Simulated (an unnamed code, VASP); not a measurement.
**Li23O12 in two plane-wave programs**

Aim: how closely do two programs agree when they are given the same cell, functional and k mesh? The structure shown is the end of the VASP relaxation below.

Method: plane waves, with VASP 6.6.1 beside it; single point at PBEsol, in the unnamed code.

**1. Starting point**

The cell holds 35 atoms: 12 O and 23 Li. Its edges and angles: a = 6.501 Å, b = 6.501 Å, c = 9.752 Å, α = 60.0°, β = 60.0°, γ = 60.0°. It derives from Li2O. Nearest the centre at fractional (0.250, 0.250, 0.000): Li26 at 0.92 Å, O7 at 1.70 Å, O4 at 1.70 Å, Li17 at 2.36 Å, Li20 at 2.36 Å, Li18 at 2.36 Å, Li15 at 2.37 Å, Li29 at 2.57 Å. The cell carries charge −1.

**2. VASP: relaxation, PBEsol**

This run makes the geometry at which the two programs are then compared.

Lines of VASP's logs that name or quote its potential files are left out.

File INCAR:

```
SYSTEM = Li23O12
PREC = Normal
ENCUT = 400
EDIFF = 1E-05
NELM = 120
ISMEAR = 0
SIGMA = 0.05
LREAL = Auto
ALGO = Fast
GGA = PS
NELECT = 96
NBANDS = 72
LORBIT = 11
LWAVE = .FALSE.
LCHARG = .FALSE.
KPAR = 6
IBRION = 2
NSW = 60
ISIF = 2
EDIFFG = -0.05
POTIM = 0.4
MAXMIX = 40
ISYM = 0
```

File POSCAR:

```
Li23O12
1.0
    0.0000000000      4.5970340762      4.5970340762
    4.5970340762      0.0000000000      4.5970340762
    6.8955511143      6.8955511143      0.0000000000
O Li
12 23
Direct
   -0.0060320835     -0.0005561584      0.0014814292
   -0.0055541056      0.0025584134      0.3367132762
    0.0011234936      0.0025838631      0.6653624975
   -0.0015983312      0.4984894584      0.0011054337
   -0.0018219255      0.5047189649      0.3315493018
   -0.0119965454      0.5012668915      0.6702421325
    0.5020232485     -0.0063779034      0.0060411436
    0.5021730165     -0.0058306861      0.3335929134
    0.5015007722      0.0008137727      0.6646564647
    0.5011021279      0.4981298410      0.0000712253
    0.4990742840      0.4967908776      0.3330228466
    0.4951636739      0.5000815457      0.6666311991
    0.1215977018      0.1281677903      0.4187806089
    0.1224746135      0.1265311134      0.7504629286
    0.1221676746      0.6227886528      0.0860406750
    0.1196055295      0.6257998605      0.4185504706
    0.1296491497      0.6274306336      0.7457678210
    0.6232549345      0.1174441801      0.0849609978
    0.6264454320      0.1225249331      0.4183121665
    0.6283957063      0.1246503958      0.7484076753
    0.6283020938      0.6226079168      0.0868529417
    0.6258569272      0.6238276583      0.4157299892
    0.6250765727      0.6256802889      0.7498618582
    0.3791890917      0.3683104296      0.2496135453
    0.3818049003      0.3739262993      0.5806464798
    0.1222502072      0.1236940461      1.0856339584
    0.3681899496      0.8768533995      0.2570931540
    0.3735031349      0.8697328032      0.5845835198
    0.3763020757      0.8790329755      0.9144671155
    0.8670998247      0.3830816079      0.2474029148
    0.8812979985      0.3694333682      0.5823530848
    0.8754674754      0.3824873502      0.9132657065
    0.8691004803      0.8825215008      0.2508447290
    0.8736602134      0.8708334669      0.5841581617
    0.8681860221      0.8805258264      0.9183982902
```

File KPOINTS:

```
Automatic mesh
0
Gamma
2 2 2
0 0 0
```

The projector-augmented-wave data sets are O and Li (PBE family, release 64).

Command:

```bash
> mpirun -np 6 vasp_std
```

Numbers of over 12 decimals in the logs are rounded to 6 here.

Log:

```text
[banner, memory and clock lines left out]
running    6 mpi-ranks, on    1 nodes
[...]
|                                                                             |
|           W    W    AA    RRRRR   N    N  II  N    N   GGGG   !!!           |
|           W    W   A  A   R    R  NN   N  II  NN   N  G    G  !!!           |
|           W    W  A    A  R    R  N N  N  II  N N  N  G       !!!           |
|           W WW W  AAAAAA  RRRRR   N  N N  II  N  N N  G  GGG   !            |
|           WW  WW  A    A  R   R   N   NN  II  N   NN  G    G                |
|           W    W  A    A  R    R  N    N  II  N    N   GGGG   !!!           |
|                                                                             |
|     For optimal performance we recommend to set                             |
|       NCORE = 2 up to number-of-cores-per-socket                            |
|     NCORE specifies how many cores store one orbital (NPAR=cpu/NCORE).      |
|     This setting can greatly improve the performance of VASP for DFT.       |
[...]
RMM:   9    -0.169312790615E+03    0.36958E-01   -0.78308E-02  1152   0.914E-01    0.840E-01
[...]
RMM:  13    -0.169311069423E+03   -0.10325E-03   -0.54462E-04  1152   0.758E-02    0.377E-02
RMM:  14    -0.169311067232E+03    0.21905E-05   -0.27182E-04  1151   0.436E-02    0.117E-02
RMM:  15    -0.169311068500E+03   -0.12677E-05   -0.36981E-05   968   0.178E-02
   1 F= -.16931107E+03 E0= -.16931107E+03  d E =-.169311E+03
[... from here on, the cycles between the ionic steps are left out ...]
   3 F= -.17021127E+03 E0= -.17021127E+03  d E =-.900202E+00
   4 F= -.17037359E+03 E0= -.17037359E+03  d E =-.162318E+00
   5 F= -.17047146E+03 E0= -.17047146E+03  d E =-.260194E+00
   6 F= -.17051715E+03 E0= -.17051715E+03  d E =-.456808E-01
   7 F= -.17053316E+03 E0= -.17053316E+03  d E =-.617006E-01
   8 F= -.17055264E+03 E0= -.17055264E+03  d E =-.194763E-01
   9 F= -.17055549E+03 E0= -.17055549E+03  d E =-.223255E-01
  10 F= -.17056116E+03 E0= -.17056116E+03  d E =-.566920E-02
  11 F= -.17056257E+03 E0= -.17056257E+03  d E =-.707709E-02
  12 F= -.17056467E+03 E0= -.17056467E+03  d E =-.209842E-02
 trial-energy change:   -0.002098  1 .order   -0.002095   -0.003546   -0.000643
 step:   3.2015(harm=  3.2015)  dis= 0.00867  next Energy=  -170.564733 (dE=-0.217E-02)
 reached required accuracy - stopping structural energy minimisation
```

Parts of OUTCAR (step 2):

```text
  Total       -2.1131314     -2.1357678     -2.1057746      0.0801033      0.0599763      0.0690793
  in kB      -11.6166970    -11.7411380    -11.5762539      0.4403586      0.3297130      0.3797554
  external PRESSURE =     -11.6446963 kB  Pullay stress =       0.0000000 kB

 POSITION                                       TOTAL-FORCE (eV/Angst)
 -----------------------------------------------------------------------------------
      6.86996      6.86540      0.02694         0.008265      0.006499      0.001675
      2.30458      6.89725      4.59825        -0.016032     -0.014282      0.000990
      4.61575      9.20822      4.59277         0.003787      0.003237     -0.001099
      2.36047      4.55231      6.83128         0.005844     -0.004612     -0.009516
      4.57525      2.29375      2.30361         0.007847     -0.008095      0.010573
      6.89727      9.20581      6.87062        -0.002843     -0.000699      0.003349
      4.55605      2.35503      6.83179        -0.004219      0.006927     -0.005947
      2.29809      4.56986      2.30459        -0.004568      0.009476      0.003231
      9.21031      6.89268      6.87100        -0.003724     -0.001641      0.001327
      2.35888      2.35303      4.63667         0.002876      0.004801     -0.002184
      4.61144      4.60709      4.57039        -0.016815     -0.021098      0.021276
      6.82472      6.82076      4.67116         0.002444     -0.004769     -0.008263
      3.44834      3.44186      1.11677        -0.018071     -0.011533     -0.001126
      5.75594      5.75205      1.13781         0.008479      0.006195     -0.001919
[...]
-----------------------------------------------------------------------------------
    total drift:                               -0.006874     -0.002817      0.002781

  FREE ENERGIE OF THE ION-ELECTRON SYSTEM (eV)
  ---------------------------------------------------
  free  energy   TOTEN  =      -170.5646659377 eV

  energy  without entropy=     -170.5646659377  energy(sigma->0) =     -170.56466594

 reached required accuracy - stopping structural energy minimisation

[... 3 further parts left out ...]
[key lines of the parts left out:]
E-fermi :   1.0946
```

The cell is charged against a uniform background.

**3. The unnamed code: single point, PBEsol**

The unnamed code runs on its default PAW (the set named soft_2) files.

The same cell, functional, mesh and smearing now go to the unnamed code, which takes its cutoff from its data sets.

File input.yaml:

```yaml
crystal:
  lattice:
    - [0.0, 4.59703408, 4.59703408]
    - [4.59703408, 0.0, 4.59703408]
    - [6.89555111, 6.89555111, 0.0]
  atoms:
    - { symbol: O, position: [0.00243469, 0.00342542, 0.9940049] }
    - { symbol: O, position: [0.99965797, 0.00060682, 0.3338079] }
    - { symbol: O, position: [0.99904051, 3.207e-05, 0.66935881] }
    - { symbol: O, position: [0.98140603, 0.50461258, 0.00590973] }
    - { symbol: O, position: [0.00240456, 0.49870434, 0.33103837] }
    - { symbol: O, position: [0.99837927, 0.49619795, 0.66945035] }
    - { symbol: O, position: [0.50366977, 0.98246116, 0.00574839] }
    - { symbol: O, position: [0.49775105, 0.00356977, 0.33089222] }
    - { symbol: O, position: [0.49525025, 0.9994089, 0.66941673] }
    - { symbol: O, position: [0.50367484, 0.50494617, 0.00545599] }
    - { symbol: O, position: [0.49662938, 0.49757572, 0.33703889] }
    - { symbol: O, position: [0.50763123, 0.50849262, 0.65073301] }
    - { symbol: Li, position: [0.12076113, 0.12217124, 0.41863406] }
    - { symbol: Li, position: [0.1233313, 0.1241777, 0.75194797] }
    - { symbol: Li, position: [0.14869321, 0.60016183, 0.06756263] }
    - { symbol: Li, position: [0.11689586, 0.63063417, 0.41822119] }
    - { symbol: Li, position: [0.14949175, 0.59952286, 0.76749976] }
    - { symbol: Li, position: [0.59885261, 0.1502793, 0.06712347] }
    - { symbol: Li, position: [0.62961079, 0.1176083, 0.4185996] }
    - { symbol: Li, position: [0.59903209, 0.15057252, 0.76686755] }
    - { symbol: Li, position: [0.62183807, 0.62292373, 0.08741846] }
    - { symbol: Li, position: [0.62941246, 0.63023744, 0.41093981] }
    - { symbol: Li, position: [0.59856112, 0.60008981, 0.76699928] }
    - { symbol: Li, position: [0.37515275, 0.37610332, 0.25081959] }
    - { symbol: Li, position: [0.37566952, 0.37673098, 0.58089191] }
    - { symbol: Li, position: [0.14972444, 0.15039695, 0.06552839] }
    - { symbol: Li, position: [0.37356203, 0.87311205, 0.25020424] }
    - { symbol: Li, position: [0.37449056, 0.87571058, 0.58142812] }
    - { symbol: Li, position: [0.37798921, 0.87057283, 0.91978906] }
    - { symbol: Li, position: [0.871778, 0.37452156, 0.25037112] }
    - { symbol: Li, position: [0.87460464, 0.37578436, 0.58155656] }
    - { symbol: Li, position: [0.8695072, 0.37908614, 0.91965293] }
    - { symbol: Li, position: [0.88351711, 0.88499684, 0.23277736] }
    - { symbol: Li, position: [0.8638413, 0.86429135, 0.60466176] }
    - { symbol: Li, position: [0.86978865, 0.87083601, 0.92030854] }
total_charge: -1
hamiltonian:
  xc: pbesol
  pseudopotentials: { kind: paw }
kpoints:
  mp_grid: { grid: [2, 2, 2] }
scf:
  occupations: { method: gaussian, width: 0.05 }
  n_extra_bands: 12
output:
  forces: true
  eigenvalues: true
  write_density: true
  write_potential: true
  elf: true
  volumetric_format: npy
```

Command:

```bash
> dft run input.yaml --threads 8 --pin off --max-ram 18432MiB --backend cpu --events-out ev --progress --plain --runs-dir out
```

Log:

```text
scf.n_extra_bands = 12 over 71 filled bands (N_el = 142.0): the run solves 83 bands
Engine: dft, aarch64-unknown-linux-gnu
Pseudopotentials: kind: paw
Pseudopotential: O, paw, valence charge 6, recommended cutoff 420 eV (normal), O.paw
Pseudopotential: Li, paw, valence charge 3, recommended cutoff 420 eV (normal), Li.paw
Functional definition: PBEsol
  exchange = pbesol_x
  correlation = pbesol_c
Crystal: 35 atoms, lattice volume = 291.444 Å³
Basis set: ecut = 420 eV, 5759 PW (Γ), exchange–correlation on 90×90×144 points (8 copies of the dense FFT grid, shifted against one another)
Bands: 83, of which v1, the nominal top of the filled ones, is band 71 counted from 1 (70 counted from 0)
Symmetry: 1 space group operations
Space group: P1 (ITA 1), of the structure as read, at distance tolerance 6.6e-5 Å
k-points: 8
Non-local potential: O, projectors of the file, l = 0: 2, l = 1: 2, l = 2: 1
Non-local potential: Li, projectors of the file, l = 0: 3, l = 1: 2, l = 2: 1
PAW form: soft (Blöchl's): semilocal exchange-correlation on the pseudo side does not see the compensation charge
PAW frozen core: O, regenerated for the run's functional, and the local potential with it (the file was generated under x = pbe(κ = 0.804, μ = 0.219515), c = pbe(β = 0.066725))
PAW one-centre angular grid: O, 110 points (default); XC on 64 Gauss nodes
PAW one-centre angular grid: Li, 110 points (default); XC on 64 Gauss nodes
Initial density: superposition of atomic densities (neutral atoms scaled as one to the charged cell's electrons: chi_scale 0, normalization atom), corrected by the library's trained network
Initial wavefunctions: pseudopotential atomic-orbital guess
Functional: x = pbesol(κ = 0.804, μ = 0.123457), c = pbesol(β = 0.046)
SCF iter   1: F=—  HF=-11429.724086 eV  |F-HF|=—  |Δ(HF+E_count)|=         —  Δρ=2.63e-2  dr2=1.59e0  ethr=1.77e-3  ⟨swp⟩=9.6  Hψ=3184  notcnv=0  defer=1
preconditioner: auto → Resta (q_TF=auto, 2.420 Å⁻¹)  ε∞=4.4  [insulator: Δε(μ)=4.570 eV  Ē_g=11.492 eV  σ=0.050 eV  W_gap=1.00  n_scr=80 (ndim 8)  ℏωp=21.3 eV  f_vac=0.000  D(μ)=0.00/eV (n_scr^D=0)  ε∞_Penn≈4.4]
SCF iter   2: F=—  HF=-11429.308933 eV  |F-HF|=—  |Δ(HF+E_count)|=   4.15e-1  Δρ=6.10e-3  dr2=5.11e-2  ethr=1.12e-3  ⟨swp⟩=2.0  Hψ=1110  notcnv=0  defer=38
SCF iter   3: F=—  HF=-11429.297965 eV  |F-HF|=—  |Δ(HF+E_count)|=   1.10e-2  Δρ=2.86e-3  dr2=1.64e-2  ethr=3.60e-5  ⟨swp⟩=2.0  Hψ=1038  notcnv=0  defer=38
SCF iter   4: F=—  HF=-11429.296655 eV  |F-HF|=—  |Δ(HF+E_count)|=   1.31e-3  Δρ=8.57e-4  dr2=1.84e-3  ethr=1.16e-5  ⟨swp⟩=2.0  Hψ=1179  notcnv=0  defer=38
SCF iter   5: F=—  HF=-11429.296610 eV  |F-HF|=—  |Δ(HF+E_count)|=   4.51e-5  Δρ=3.83e-4  dr2=3.78e-4  ethr=1.30e-6  ⟨swp⟩=2.1  Hψ=951  notcnv=0  defer=38
SCF iter   6: F=—  HF=-11429.296565 eV  |F-HF|=—  |Δ(HF+E_count)|=   4.51e-5  Δρ=6.86e-5  dr2=1.35e-5  ethr=2.66e-7  ⟨swp⟩=2.0  Hψ=974  notcnv=0  defer=38
SCF iter   7: F=—  HF=-11429.296625 eV  |F-HF|=—  |Δ(HF+E_count)|=   5.94e-5  Δρ=1.99e-5  dr2=9.92e-7  ethr=9.50e-9  ⟨swp⟩=2.0  Hψ=1010  notcnv=0  defer=38
SCF iter   8: F=—  HF=-11429.296625 eV  |F-HF|=—  |Δ(HF+E_count)|=   1.87e-7  Δρ=1.19e-5  dr2=3.46e-7  ethr=7.04e-11  ⟨swp⟩=12.8  Hψ=4361  notcnv=0
SCF iter   9: F=-11429.296625 eV  HF=-11429.296625 eV  |F-HF|=1.00e-9  |Δ(HF+E_count)|=   4.75e-8  Δρ=1.55e-6  dr2=1.14e-8  ethr=7.04e-11  ⟨swp⟩=5.0  Hψ=3723  notcnv=0
SCF 1 converged in 9 iterations: F = -11429.296625 eV  dr2 = 1.14e-8
  greatest PAW one-centre occupation: 1.000 electrons in one spin orbital (limit 2), on the Li atom at site 20 (counted from 0), in its partial waves of l = 0
SCF converged after 9 iterations
Free energy (F): -11429.296625 eV
Harris-Foulkes:  -11429.296625 eV  (|F-HF|=1.00e-9)
Internal energy: -11429.296625 eV  (E = F + TS)
E sigma→0 (E₀):  -11429.296625 eV
Fermi energy:    5.205721 eV
--- Per-component energies (eV) ---
  E_band       = -2002.171994
  E_kinetic    = 2651.104810
  E_local      = -6791.290023  (includes V_loc(G=0)·N_el)
  E_nonlocal   = -177.025900
  E_hartree    = 2246.606475
  E_xc         = -1149.636802
  E_vxc        = -1480.260559  (∫ρ·V_xc dr)
  E_paw        = -2280.532859  (= ΣΔE_a)
  E_vpaw       = -697.943230  (= ΣTr[D̂ρ^β])
  E_aug_tail   = 0.030367  (compensation charges beyond the density's cutoff)
  E_ewald      = -5928.976147
  E_core_change = 0.423455  (= ΣΔE_core)
  E_smearing   = -0.000000  (= −TS)
  E_closure    = -0.000000  (closes the sum)
  E_deformation_potential = -17.014198  (in the stress; not in F)
  Σ components = -11429.296625   (vs F -11429.296625, Δ=0.00e0)
--- Forces (eV/Å), atoms counted from 1 ---
  atom   1  O     -0.00763441    -0.00950450     0.01242548
  atom   2  O     -0.00550383    -0.00582871     0.01037520
  atom   3  O      0.01536195     0.01483598     0.01624289
  atom   4  O      0.02113700    -0.01637239    -0.03163530
  atom   5  O      0.00117486    -0.00488631     0.00135801
  atom   6  O     -0.01349783     0.00365264    -0.00468895
  atom   7  O     -0.01538440     0.02163709    -0.02787283
  atom   8  O     -0.00148276     0.00355245    -0.00629212
  atom   9  O     -0.00009837    -0.01191910    -0.00662744
  atom  10  O      0.02529941     0.02691427     0.02071856
  atom  11  O     -0.01886442    -0.02229542     0.02374431
  atom  12  O     -0.01160761    -0.02108700     0.00756175
  atom  13  Li    -0.01984033    -0.01416384    -0.00309900
  atom  14  Li     0.00865882     0.00661306    -0.00183738
  atom  15  Li    -0.00455243     0.00956409    -0.00060333
  atom  16  Li     0.02247941    -0.01078420    -0.00684643
  atom  17  Li    -0.02024104     0.01522782     0.01243064
  atom  18  Li     0.01085459     0.00199884    -0.00346135
  atom  19  Li    -0.01519615     0.01475880    -0.00312768
  atom  20  Li     0.01838141    -0.00668916    -0.00336655
  atom  21  Li    -0.01146087    -0.00838763     0.00511500
  atom  22  Li     0.01390826     0.00834472    -0.00264647
  atom  23  Li    -0.00829418    -0.00513848    -0.01308892
  atom  24  Li     0.01105322     0.01587205    -0.01295542
[...]
atom  28  Li    -0.01066544     0.00100828     0.00164474
  atom  29  Li    -0.00102226     0.00127212    -0.00637592
  atom  30  Li    -0.00869147    -0.01266671     0.00845700
  atom  31  Li    -0.00130196    -0.00702899     0.00401499
  atom  32  Li     0.00575282     0.00413424    -0.00980637
  atom  33  Li     0.00005286    -0.00128426    -0.00005287
  atom  34  Li     0.01371997     0.01022404    -0.00554530
  atom  35  Li     0.00637203     0.00514364     0.00211187
  max |Σ_I F_I| component: 1.30e-5 eV/Å
--- Band table (eV; the first three rows and the last of 8) ---
  k-point 0: bands = [... 67 lower, 2.5017, 2.7350, 2.7566, 2.7607, 7.6655, 7.8483, 8.5497, 8.5641, ... 8 higher]
  k-point 1: bands = [... 67 lower, 2.5937, 2.5970, 2.6895, 2.6954, 7.6508, 7.6846, 8.5043, 8.5603, ... 8 higher]
  k-point 2: bands = [... 67 lower, 2.4955, 2.5033, 2.5558, 2.6050, 8.7434, 8.8262, 9.2264, 9.3373, ... 8 higher]
  k-point 7: bands = [... 67 lower, 2.3689, 2.5188, 2.5449, 2.5503, 8.9663, 9.0285, 9.0877, 9.1925, ... 8 higher]
```

It took 5.3 s on 8 threads of Arm Neoverse N1, shared host; peak memory 1.3 GiB.

**4. Side by side**

Known differences besides the potentials themselves: the data sets hold 142 valence electrons in the unnamed code (default PAW (the set named soft_2) files) and 96 in VASP; the cutoff is 420 eV in the unnamed code and 400 eV in VASP (PREC = Normal, projectors in real space); the unnamed code makes its cores anew for this functional, VASP keeps those of its PBE data sets; VASP leaves aspherical gradient terms in its spheres out (LASPH is not set), the unnamed code keeps them. Total energies have different zeros and are not compared.

The two programs side by side:

```tsv
quantity	unnamed code	VASP	difference
gap on the k mesh (eV)	4.890	4.909	-0.019
```

At this near-relaxed geometry the largest component of a force difference is 23 meV/Å. A gap on the mesh is an upper bound, since the band edges may lie between its points. VASP's last cycles still show a density residual of 3e-03, so its state may not be settled.

**5. Outcome**

```json
{"difference in gap on the k mesh (single point, PBEsol)": "-0.019 eV", "r.m.s. force difference (single point, PBEsol)": "8.1 meV/Å"}
```

The r.m.s. force difference is 8.1 meV/Å (single point, PBEsol), within the 12 meV/Å picked in this series as the mark of a large difference. How closely two codes agree says nothing of how well the functional describes the real material.

[Lines on the potential files, build, host, timing and source positions are cut from VASP's logs without a mark.]

[Logs are printed without paths, hosts, clocks, repeated set-up lines and the standing remarks that a program may print on its own settings, such as how far it seeks lower states.]

[Hosts, paths, dates, database ids (printed as entryN), source tags and the programs' standing remarks are cut or masked in the printed files.]
